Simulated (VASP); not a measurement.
# CdAu (P-6m2) in VASP: notebook

Runs on CdAu. Level: PBEsol. Tasks: single point.

All numbers are computed with VASP 6.6.1; they aren't measurements. Logs are shortened: lines on timing, memory, paths and dates and some standing lists are left out, and cuts for length are marked.

### Step 1. The cell of the first run

It takes space group P-6m2 (No. 187, hexagonal). The conventional cell has a = 3.329 Å, b = 3.329 Å, c = 4.216 Å, α = 90.00°, β = 90.00°, γ = 120.00°. Cd (site symmetry -6m2) has 6 Au at 2.85 Å and 6 Cd at 3.33 Å within 3.8 Å. Within 3.8 Å of Au (site symmetry -6m2) lie 6 Cd at 2.85 Å and 6 Au at 3.33 Å.

### Step 2. Single point, PBEsol (20.23 Å³/atom)

Input file INCAR:

```
PREC     = Accurate       # precision mode
ENCUT    = 630            # plane-wave cutoff, eV
EDIFF    = 1E-6           # SCF threshold, eV
ISMEAR   = 0              # smearing method
SIGMA    = 0.15           # smearing width, eV
LREAL    = F              # projectors in reciprocal space
LASPH    = T              # aspherical terms in the spheres
NELM     = 120            # most SCF steps
ALGO     = Normal         # electronic algorithm
ISIF     = 2              # what is computed and relaxed
LWAVE    = F              # write WAVECAR
LCHARG   = F              # write CHGCAR
GGA      = PS             # functional
NBANDS   = 26             # bands
GGA_COMPAT= F
```

Input file KPOINTS:

```
Automatic mesh
0
Gamma
  18 18 12
```

Input file POSCAR:

```
CdAu
1.0
    3.3288139906      0.0000000000      0.0000000000
   -1.6644069953      2.8828374804      0.0000000000
    0.0000000000      0.0000000000      4.2159429191
Cd Au
1 1
Direct
    0.0000000000      0.0000000000      0.0000000000
    0.3333333333      0.6666666667      0.5000000000
```

Potentials or basis: VASP PAW PBE potentials, release 64 (Cd_sv_GW, Au_sv_GW).

Run with:

```console
> cat potpaw_PBE.64/Cd_sv_GW/POTCAR potpaw_PBE.64/Au_sv_GW/POTCAR > POTCAR
> mpirun -np 1 vasp_std > vasp.out
```

OUTCAR:

```text
PREC = Accurate
   ENCUT = 630
   EDIFF = 1E-6
   ISMEAR = 0
   LREAL = F
   LASPH = T
   NELM = 120
   ISIF = 2
   GGA = PS

 ion  position               nearest neighbor table
   1  0.000  0.000  0.000-   2 2.85   2 2.85   2 2.85   2 2.85   2 2.85   2 2.85
   2  0.333  0.667  0.500-   1 2.85   1 2.85   1 2.85   1 2.85   1 2.85   1 2.85

  LATTYP: Found a hexagonal cell.
 ALAT       =     3.3288139906
 C/A-ratio  =     1.2665000000

  Lattice vectors:

 A1 = (   3.3288139906,   0.0000000000,   0.0000000000)
 A2 = (  -1.6644069953,   2.8828374804,   0.0000000000)
 A3 = (   0.0000000000,   0.0000000000,   4.2159429191)

Analysis of symmetry for initial positions (statically):
=====================================================================
 Subroutine PRICEL returns:
 Original cell was already a primitive cell.

 Routine SETGRP: Setting up the symmetry group for a
 hexagonal supercell.

 Subroutine GETGRP returns: Found 12 space group operations
 (whereof 12 operations were pure point group operations)
 out of a pool of 24 trial point group operations.

The static configuration has the point symmetry D_3h.

Analysis of symmetry for dynamics (positions and initial velocities):
=====================================================================
 Subroutine PRICEL returns:
 Original cell was already a primitive cell.

 Routine SETGRP: Setting up the symmetry group for a
 hexagonal supercell.

 Subroutine GETGRP returns: Found 12 space group operations
 (whereof 12 operations were pure point group operations)
 out of a pool of 24 trial point group operations.

The dynamic configuration has the point symmetry D_3h.

 Subroutine INISYM returns: Found 12 space group operations
 (whereof 12 operations are pure point group operations),
 and found     1 'primitive' translations

----------------------------------------------------------------------------------------

                                     Primitive cell

  volume of cell :      40.4580

  direct lattice vectors                    reciprocal lattice vectors
     3.328813991  0.000000000  0.000000000     0.300407293  0.173440232  0.000000000
    -1.664406995  2.882837480  0.000000000     0.000000000  0.346880463  0.000000000
     0.000000000  0.000000000  4.215942919     0.000000000  0.000000000  0.237194862

  length of vectors
     3.328813991  3.328813991  4.215942919     0.346880463  0.346880463  0.237194862

  position of ions in fractional coordinates (direct lattice)
     0.000000000  0.000000000  0.000000000
     0.333333333  0.666666667  0.500000000

  ion indices of the primitive-cell ions
   primitive index   ion index
                 1           1
                 2           2

----------------------------------------------------------------------------------------

 KPOINTS: Automatic mesh

Automatic generation of k-mesh.
 Grid dimensions read from file:
 generate k-points for:   18   18   12

 Generating k-lattice:

  Cartesian coordinates                     Fractional coordinates (reciprocal lattice)
     0.016689294  0.009635568  0.000000000     0.055555556  0.000000000  0.000000000
     0.000000000  0.019271137  0.000000000     0.000000000  0.055555556  0.000000000
     0.000000000  0.000000000  0.019766239     0.000000000  0.000000000  0.083333333

  Length of vectors
     0.019271137  0.019271137  0.019766239

  Shift w.r.t. Gamma in fractional coordinates (k-lattice)
     0.000000000  0.000000000  0.000000000

 Subroutine IBZKPT returns following result:
 ===========================================

 Found    259 irreducible k-points:

 Following reciprocal coordinates:
            Coordinates               Weight
  0.000000  0.000000  0.000000      1.000000
  0.055556  0.000000  0.000000      6.000000
  0.111111  0.000000  0.000000      6.000000
  0.166667  0.000000  0.000000      6.000000
  0.222222  0.000000  0.000000      6.000000
  0.277778 -0.000000  0.000000      6.000000
[... 16 lines left out ...]
  0.333333  0.111111  0.000000     12.000000
  0.388889  0.111111  0.000000     12.000000
 [... further k-points ...]
   k-points           NKPTS =    259   k-points in BZ     NKDIM =    259   number of bands    NBANDS=     26
   number of dos      NEDOS =    301   number of ions     NIONS =      2
   total plane-waves  NPLWV =  28224
   dimension x,y,z NGX =    28 NGY =   28 NGZ =   36
   dimension x,y,z NGXF=    56 NGYF=   56 NGZF=   72
   ions per type =               1   1
   NGX,Y,Z   is equivalent  to a cutoff of  13.98, 13.98, 14.20 a.u.
   NGXF,Y,Z  is equivalent  to a cutoff of  27.97, 27.97, 28.39 a.u.
 SYSTEM =  unknown system
   PREC   = accura    normal or accurate (medium, high low for compatibility)
   ISTART =      0    job   : 0-new  1-cont  2-samecut
   ICHARG =      2    charge: 1-file 2-atom 10-const
   ISPIN  =      1    spin polarized calculation?
   LNONCOLLINEAR =      F non collinear calculations
   LSORBIT =      F    spin-orbit coupling
   LASPH  =      T    aspherical Exc in radial PAW
   ENCUT  =  630.0 eV  46.30 Ry    6.80 a.u.   6.81  6.81  8.63*2*pi/ulx,y,z
   NELM   =    120;   NELMIN=  2; NELMDL= -5     # of ELM steps
   EDIFF  = 0.1E-05   stopping-criterion for ELM
   LREAL  =      F    real-space projection
[... 7 lines left out ...]
   TEBEG  =    0.0;   TEEND  =   0.0 temperature during run
   PSTRESS=    0.0 pullay stress
   NELECT =      39.0000    total number of electrons
   NUPDOWN=      -1.0000    fix difference up-down
   EMIN   =  10.00;   EMAX   =-10.00  energy-range for DOS
   EFERMI =   0.00;   METHOD = LEGACY
   ISMEAR =     0;   SIGMA  =   0.15  broadening in eV -4-tet -1-fermi 0-gaus
   EFERMI_NEDOS =   21; number of points for ismear=-14 and -15
   IALGO  =     38    algorithm
   IMIX   =      4    mixing-type and parameters
     AMIX     =   0.40;   BMIX     =  1.00
     AMIX_MAG =   1.60;   BMIX_MAG =  1.00
  volume/ion in A,a.u.               =      20.23       136.51
  Fermi-wavevector in a.u.,A,eV,Ry     =   1.617192  3.056050 35.583449  2.615310
  Thomas-Fermi vector in A             =   2.711657
   LORBIT       =      0    0 simple, 1 ext, 2 COOP (PROOUT), +10 PAW based schemes
   GGA     = PS    functional components
   LHFCALC =     F    Hartree Fock is set to
   AEXX    =    0.0000 exact exchange contribution
   IVDW    =     0    specifies the selected vdW correction
   LEPSILON=     F    determine dielectric tensor
   LRPA    =     F    only Hartree local field effects (RPA)
 non-spin polarized calculation
 Gauss-broadening in eV      SIGMA  =   0.15
  energy-cutoff  :      630.00
  volume of cell :       40.46
 maximum number of plane-waves:      1485
 NGX is ok and might be reduce to    28
   NGX = 13   NGY = 13   NGZ = 17

 number of electron      39.0000013 magnetization

 Free energy of the ion-electron system (eV)
  ---------------------------------------------------
  ext. energy  EPLUGINS =         0.00000000
  ---------------------------------------------------
  free energy    TOTEN  =        -4.73498044 eV

  energy without entropy =       -4.72799986  energy(sigma->0) =       -4.73149015

 E-fermi :   6.5147     XC(G=0): -12.0985

 val. band max:        6.5109068464   @ k =   0.3889   0.0556   0.0000
 cond. band min:       6.5263320201   @ k =   0.3333   0.2222   0.5000
 fundamental gap:      0.0154251737
 Fermi energy:         6.5147238225

 k-point     1 :       0.0000    0.0000    0.0000
  band No.  band energies     occupation
      1     -99.1409      2.00000
      2     -95.9357      2.00000
      3     -57.0107      2.00000
      4     -57.0107      2.00000
      5     -57.0008      2.00000
      6     -50.4909      2.00000
[... 18 lines left out ...]
     25      20.5398      0.00000
     26      20.7093      0.00000

 k-point     2 :       0.0556    0.0000    0.0000
  band No.  band energies     occupation
      1     -99.1409      2.00000
      2     -95.9357      2.00000
      3     -57.0110      2.00000
      4     -57.0108      2.00000
      5     -57.0008      2.00000
      6     -50.4908      2.00000
[... 18 lines left out ...]
     25      20.8793      0.00000
     26      21.1442      0.00000

 k-point     3 :       0.1111    0.0000    0.0000
  band No.  band energies     occupation
      1     -99.1408      2.00000
      2     -95.9357      2.00000
      3     -57.0121      2.00000
      4     -57.0111      2.00000
      5     -57.0006      2.00000
      6     -50.4906      2.00000
[... 18 lines left out ...]
     25      21.3416      0.00000
     26      22.4842      0.00000

 k-point     4 :       0.1667    0.0000    0.0000
  band No.  band energies     occupation
      1     -99.1408      2.00000
      2     -95.9356      2.00000
      3     -57.0136      2.00000
      4     -57.0115      2.00000
      5     -57.0005      2.00000
      6     -50.4904      2.00000
[... 18 lines left out ...]
     25      21.6909      0.00000
     26      21.7854      0.00000

 k-point     5 :       0.2222    0.0000    0.0000
  band No.  band energies     occupation
      1     -99.1407      2.00000
      2     -95.9355      2.00000
      3     -57.0155      2.00000
      4     -57.0120      2.00000
      5     -57.0002      2.00000
      6     -50.4901      2.00000
[... 18 lines left out ...]
     25      20.6223      0.00000
     26      20.6899      0.00000

 k-point     6 :       0.2778   -0.0000    0.0000
  band No.  band energies     occupation
      1     -99.1405      2.00000
      2     -95.9354      2.00000
      3     -57.0175      2.00000
      4     -57.0126      2.00000
      5     -56.9999      2.00000
      6     -50.4897      2.00000
[... 427 lines left out ...]
 k-point    21 :       0.2222    0.1111    0.0000
  band No.  band energies     occupation
      1     -99.1405      2.00000
      2     -95.9353      2.00000
      3     -57.0177      2.00000
      4     -57.0131      2.00000
      5     -56.9998      2.00000
      6     -50.4896      2.00000
[... 18 lines left out ...]
     25      19.5699      0.00000
     26      19.8320      0.00000

 k-point    22 :       0.2778    0.1111    0.0000
  band No.  band energies     occupation
      1     -99.1404      2.00000
      2     -95.9353      2.00000
      3     -57.0194      2.00000
      4     -57.0137      2.00000
      5     -56.9996      2.00000
      6     -50.4893      2.00000
[... 18 lines left out ...]
     25      18.5922      0.00000
     26      19.7807      0.00000

 k-point    23 :       0.3333    0.1111    0.0000
  band No.  band energies     occupation
      1     -99.1403      2.00000
      2     -95.9352      2.00000
      3     -57.0207      2.00000
      4     -57.0142      2.00000
      5     -56.9994      2.00000
      6     -50.4891      2.00000
[... 18 lines left out ...]
     25      17.6188      0.00000
     26      19.7637      0.00000

 k-point    24 :       0.3889    0.1111    0.0000
  band No.  band energies     occupation
      1     -99.1403      2.00000
      2     -95.9351      2.00000
      3     -57.0216      2.00000
      4     -57.0146      2.00000
      5     -56.9992      2.00000
      6     -50.4889      2.00000
[... 18 lines left out ...]
     25      16.7905      0.00000
     26      19.7103      0.00000

 [... further k-points ...]
[... 5 lines left out ...]
  --------------------------------------------------------------------------------------
  -------------------------------------------------------------------------------------
  Total       -1.3084995     -1.3084995     -1.0822053      0.0000000      0.0000000      0.0000000
  in kB      -51.8178894    -51.8178894    -42.8564124      0.0000000      0.0000000      0.0000000
  external PRESSURE =     -48.8307304 kB  Pullay stress =       0.0000000 kB

 VOLUME and BASIS-vectors are now :
 -----------------------------------------------------------------------------
  energy-cutoff  :      630.00
  volume of cell :       40.46
      direct lattice vectors                 reciprocal lattice vectors
     3.328813991  0.000000000  0.000000000     0.300407293  0.173440232  0.000000000
    -1.664406995  2.882837480  0.000000000     0.000000000  0.346880463  0.000000000
     0.000000000  0.000000000  4.215942919     0.000000000  0.000000000  0.237194862

 POSITION                                       TOTAL-FORCE (eV/Angst)
 -----------------------------------------------------------------------------------
      0.00000      0.00000      0.00000        -0.000000     -0.000000      0.000000
     -0.00000      1.92189      2.10797         0.000000      0.000000      0.000000
 -----------------------------------------------------------------------------------
    total drift:                                0.000001     -0.000000     -0.000000

  FREE ENERGIE OF THE ION-ELECTRON SYSTEM (eV)
  ---------------------------------------------------
  free  energy   TOTEN  =        -4.7349804358 eV

  energy  without entropy=       -4.7279998568  energy(sigma->0) =       -4.73149015
```

Wall time 9.2 min (1 thread of AMD EPYC 7R43 (Zen 3), shared host); peak memory 0.5 GiB.

What came out:

- Free energy: -4.7350 eV
- Pressure: -4.9 GPa
- Band gap on the k mesh: zero (an odd number of electrons rules out a gap without spin polarisation)

Caveat: the cell stands under tension; the PAW data sets were made with another functional, which shifts forces and pressure a little; spin-orbit coupling is left out, which moves the levels of the heavy elements.

### Step 3. Single point, PBEsol (19.25 Å³/atom)

This run uses another cell than the first one, of 19.25 Å³/atom.

Input file INCAR:

```
SYSTEM = CdAu
PREC = Accurate ; ENCUT = 630
EDIFF = 1E-6 ; ISMEAR = 0
SIGMA = 0.15 ; LREAL = .FALSE.
LASPH = .TRUE. ; NELM = 120
ALGO = Normal ; ISIF = 2
LWAVE = .FALSE. ; LCHARG = .FALSE.
GGA = PS ; NBANDS = 26
GGA_COMPAT = .FALSE.
```

Input file KPOINTS:

```
regular mesh
0
G
  18 18 12
  0 0 0
```

Input file POSCAR:

```
CdAu
1.0
    3.2089086924      0.0000000000      0.0000000000
   -1.6044543462      2.7789964460      0.0000000000
    0.0000000000      0.0000000000      4.3182284274
Cd Au
1 1
Direct
    0.0000000000      0.0000000000      0.0000000000
    0.3333333333      0.6666666667      0.5000000000
```

Potentials or basis: VASP PAW PBE potentials, release 64 (Cd_sv_GW, Au_sv_GW).

Run with:

```console
> cat potpaw_PBE.64/Cd_sv_GW/POTCAR potpaw_PBE.64/Au_sv_GW/POTCAR > POTCAR
> mpirun -np 1 vasp_std > vasp.out
```

Wall time 4.4 min (1 thread of Intel Xeon Platinum 8259CL at 2.50GHz (Skylake/Cascade Lake), shared host); peak memory 0.52 GiB.

It converged, with:

```
Free energy            : -4.7943 eV
Pressure               : -2.5 GPa
Band gap on the k mesh : zero (an odd number of electrons rules out a gap without spin polarisation)
```

Stress tensor (GPa, compression positive):
```
-3.29  0.00  0.00
 0.00 -3.29  0.00
 0.00  0.00 -0.80
```

Levels at points of the mesh, in eV from the Fermi level:
| k point | band 17 | band 18 | band 19 | band 20 | band 21 | band 22 | band 23 | band 24 |
| --- | --- | --- | --- | --- | --- | --- | --- | --- |
| (0.00, 0.00, 0.00) | -4.22 | -3.44 | -3.44 | -0.10 | 3.51 | 12.26 | 12.26 | 12.46 |
| (0.50, 0.00, 0.00) | -3.42 | -2.71 | -2.48 | -0.84 | 6.04 | 6.13 | 6.30 | 7.40 |
| (0.00, 0.00, 0.50) | -4.01 | -4.01 | -3.48 | -3.48 | 12.08 | 12.69 | 13.03 | 13.03 |
| (0.50, 0.00, 0.50) | -3.54 | -2.70 | -1.33 | -0.46 | 1.20 | 2.26 | 9.86 | 10.23 |

Caveat: the PAW data sets were made with another functional, which shifts forces and pressure a little; spin-orbit coupling is left out, which moves the levels of the heavy elements.
